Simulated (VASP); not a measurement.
# Shielding tensors and field gradients of GaN, part 4 of 4

Wanted: the shieldings and field gradients at the nuclei of GaN. The cell is of the wurtzite type, one of the forms listed for this formula. The start is a cell from a database of measured crystal structures.

VASP 6.6.1, plane waves and PAW; the level of theory is named at each step.

So far. Step 2 (Ground state): The cell has a gap of 1.97 eV on this mesh and a pressure of +7.3 GPa, which holds the misfit of the given cell and coordinates with this functional, and any error of cutoff, mesh and data sets. Spin-orbit coupling is left out, which can shift or reorder these edges. Forces of up to 0.13 eV/Å remain in these settings.

The database entry behind the starting cell differs from later determinations by our own check (about 0.3 % short, ideal inner coordinate), so it need not match the best structure at ambient conditions.

## (4) Another functional, PAW release LDA 64 (continued)

Level of this step: chemical shifts by linear response (GIPAW), LDA; plane waves and PAW (Ga_d, N) (VASP).

Parts of OUTCAR (step 4):

```text
 Found     84 irreducible k-points:

   NELECT =      36.0000    total number of electrons

  Total       -1.1762909     -1.1762909     -0.5636178      0.0000000      0.0000000      0.0000000
  in kB      -41.6568136    -41.6568136    -19.9597935      0.0000000      0.0000000      0.0000000
  external PRESSURE =     -34.4244735 kB  Pullay stress =       0.0000000 kB

 POSITION                                       TOTAL-FORCE (eV/Angst)
 -----------------------------------------------------------------------------------
      1.59000      0.91799      2.58300        -0.000000      0.000000     -0.127833
     -0.00000      1.83597      0.00000         0.000000      0.000000     -0.127833
      1.59000      0.91799      4.52025        -0.000000     -0.000000      0.127833
     -0.00000      1.83597      1.93725         0.000000      0.000000      0.127833
 -----------------------------------------------------------------------------------
    total drift:                               -0.000000     -0.000000      0.000535

 Electric field gradients after diagonalization (V/A^2)
 (convention: |V_zz| > |V_xx| > |V_yy|)
----------------------------------------------------------------------
 ion       V_xx      V_yy      V_zz     asymmetry (V_yy - V_xx)/ V_zz
----------------------------------------------------------------------
   1       1.274     1.269    -2.543       0.002
   2       1.274     1.269    -2.543       0.002
   3      -0.331    -0.331     0.662       0.001
   4      -0.331    -0.331     0.662       0.001
----------------------------------------------------------------------

  ORBITAL MAGNETIC SUSCEPTIBILITY, excluding core contribution
 -------------------------------------------------------------
  Approximate magnetic susceptibility, pGv (10^-6 cm^3/mole)
     1        -33.186332          0.000000          0.000000
     2          0.000000        -33.080035          0.000000
     3          0.000000          0.000000        -32.937625
 -------------------------------------------------------------
  Approximate magnetic susceptibility, vGv (10^-6 cm^3/mole)
     1        -32.117523          0.000000          0.000000
     2          0.000000        -32.012895          0.000000
     3          0.000000          0.000000        -30.943733

  BDIR labels direction of applied magnetic field (i.e. B0)
  For BDIR==1, B0 along x-axis, etc.
  Induced field listed along cartesian directions for each BDIR
 ------------------------------------------------------------------------------------------
                 EXCLUDING G=0 CONTRIBUTION              INCLUDING G=0 CONTRIBUTION
 ------------------------------------------------------------------------------------------
  ion  BDIR            X           Y           Z                X           Y           Z
          (   iso_shield        span        skew ) (   iso_shield        span        skew )
 ------------------------------------------------------------------------------------------
    1     1    1319.4190      0.0000      0.0000        1331.9533      0.0000      0.0000
          2       0.0000   1319.4200      0.0015           0.0000   1331.9217      0.0015
          3       0.0000      0.0044   1292.8328           0.0000      0.0044   1305.2907
          (    1310.5573     26.5872     -0.9999 ) (    1323.0552     26.6626     -0.9976 )

    2     1    1319.4190      0.0000      0.0000        1331.9533      0.0000      0.0000
          2       0.0000   1319.4200     -0.0015           0.0000   1331.9217     -0.0015
          3       0.0000     -0.0044   1292.8328           0.0000     -0.0044   1305.2907
          (    1310.5573     26.5872     -0.9999 ) (    1323.0552     26.6626     -0.9976 )

    3     1     103.2130      0.0000      0.0000         115.7474      0.0000      0.0000
          2       0.0000    103.2144     -0.0003           0.0000    115.7161     -0.0003
          3       0.0000     -0.0014    111.7611           0.0000     -0.0014    124.2190
          (     106.0628      8.5481      0.9997 ) (     118.5608      8.5030      0.9926 )

    4     1     103.2130      0.0000      0.0000         115.7474      0.0000      0.0000
          2       0.0000    103.2144      0.0003           0.0000    115.7161      0.0003
          3       0.0000      0.0014    111.7611           0.0000      0.0014    124.2190
          (     106.0628      8.5481      0.9997 ) (     118.5608      8.5030      0.9926 )
 ------------------------------------------------------------------------------------------

[... 10 parts as in an earlier step ...]

[... 1 further part left out ...]
```

This step gave:

```
free energy (TOTEN)            : -27.90 eV
Fermi energy                   : 5.289 eV
pressure                       : -3.442 GPa
gap on the k-mesh              : 1.989 eV
least direct gap on the k-mesh : 1.989 eV
```

Valence and core; the G = 0 term is that of a spherical sample. NMR shielding, by row:

```
atom  isotropic shielding (ppm)  span (ppm)     skew  isotropic shielding without the G = 0 term (ppm)
 Ga1                       1323       26.66  -0.9976                                              1311
 Ga2                       1323       26.66  -0.9976                                              1311
  N3                      118.6       8.503   0.9926                                             106.1
  N4                      118.6       8.503   0.9926                                             106.1
```

Electric field gradients, by row:

```
atom  Vxx (V/Å²)  Vyy (V/Å²)  Vzz (V/Å²)  asymmetry
 Ga1       1.274       1.269      -2.543      0.002
 Ga2       1.274       1.269      -2.543      0.002
  N3      -0.331      -0.331       0.662      0.001
  N4      -0.331      -0.331       0.662      0.001
```

Against the first run the largest change is -51.7 ppm, on Ga1.

## (5) Summary

This step: chemical shifts by linear response (GIPAW), PBE, LDA; plane waves and PAW (VASP 6.6.1).

No new run; the numbers come from the runs before.

Isotropic shieldings. Cost is wall time times ranks on a shared host. Shieldings by setting:

```
               run  ENCUT (eV)   k mesh  Ga1 b (ppm)  N3 b (ppm)  cost (core minutes)
         first run         560  13x13x7         1375       130.3                182.4
another functional         560  13x13x7         1323       118.6                159.5
```

## (6) Outcome

| Quantity | Value |
| --- | --- |
| Ga, isotropic shielding | 1374.8 ppm |
| N, isotropic shielding | 130.3 ppm |

What this shows: At PBE the isotropic shieldings are Ga 1374.8 ppm; N 130.3 ppm. The widest tensor is that of Ga1, with a span (largest less smallest principal value) of 25.7 ppm. The largest field gradient is Vzz = -2.30 V/Å² at Ga1. Against the first shielding run, the one with another functional moves the shieldings by at most 52 ppm. Shifts were not obtained, since a shift is the shielding of a reference compound, computed alike, less these values. The G = 0 term is the part set by the sample's shape, taken here for a sphere. No finer mesh was run. The cell is of the wurtzite type, one of the forms listed for this formula. The given cell is kept, although it stands at +7.2 GPa at PBE and ENCUT = 560 eV, which holds the mismatch of the given cell with this functional and any basis-set error. The atoms weren't relaxed and carry forces of up to 0.13 eV/Å at PBE in the first shielding run, so the numbers belong to the given coordinates, and a relaxation would change them.

Wall times in the study that this comes from, which may hold more runs than are used here (VASP, GaN, 4 atoms), all on 8 MPI ranks of AMD EPYC 7R43 (Zen 3), shared host:

| run | level | k-mesh | cutoff | wall time |
| --- | --- | --- | --- | --- |
| SCF | PBE | 7×7×4 | 520 eV | 8.2 s |
| NMR shieldings and field gradients | PBE | 13×13×7 | 560 eV | 23 min |
| NMR shieldings and field gradients | LDA | 13×13×7 | 560 eV | 20 min |

[Lines on the potential files, build, host, timing and source positions are cut from VASP's logs without a mark.]

[Logs are printed without paths, hosts, clocks, repeated set-up lines and the standing remarks that a program may print on its own settings, such as how far it seeks lower states.]

[Hosts, paths, dates, database ids (printed as entryN), source tags and the programs' standing remarks are cut or masked in the printed files.]
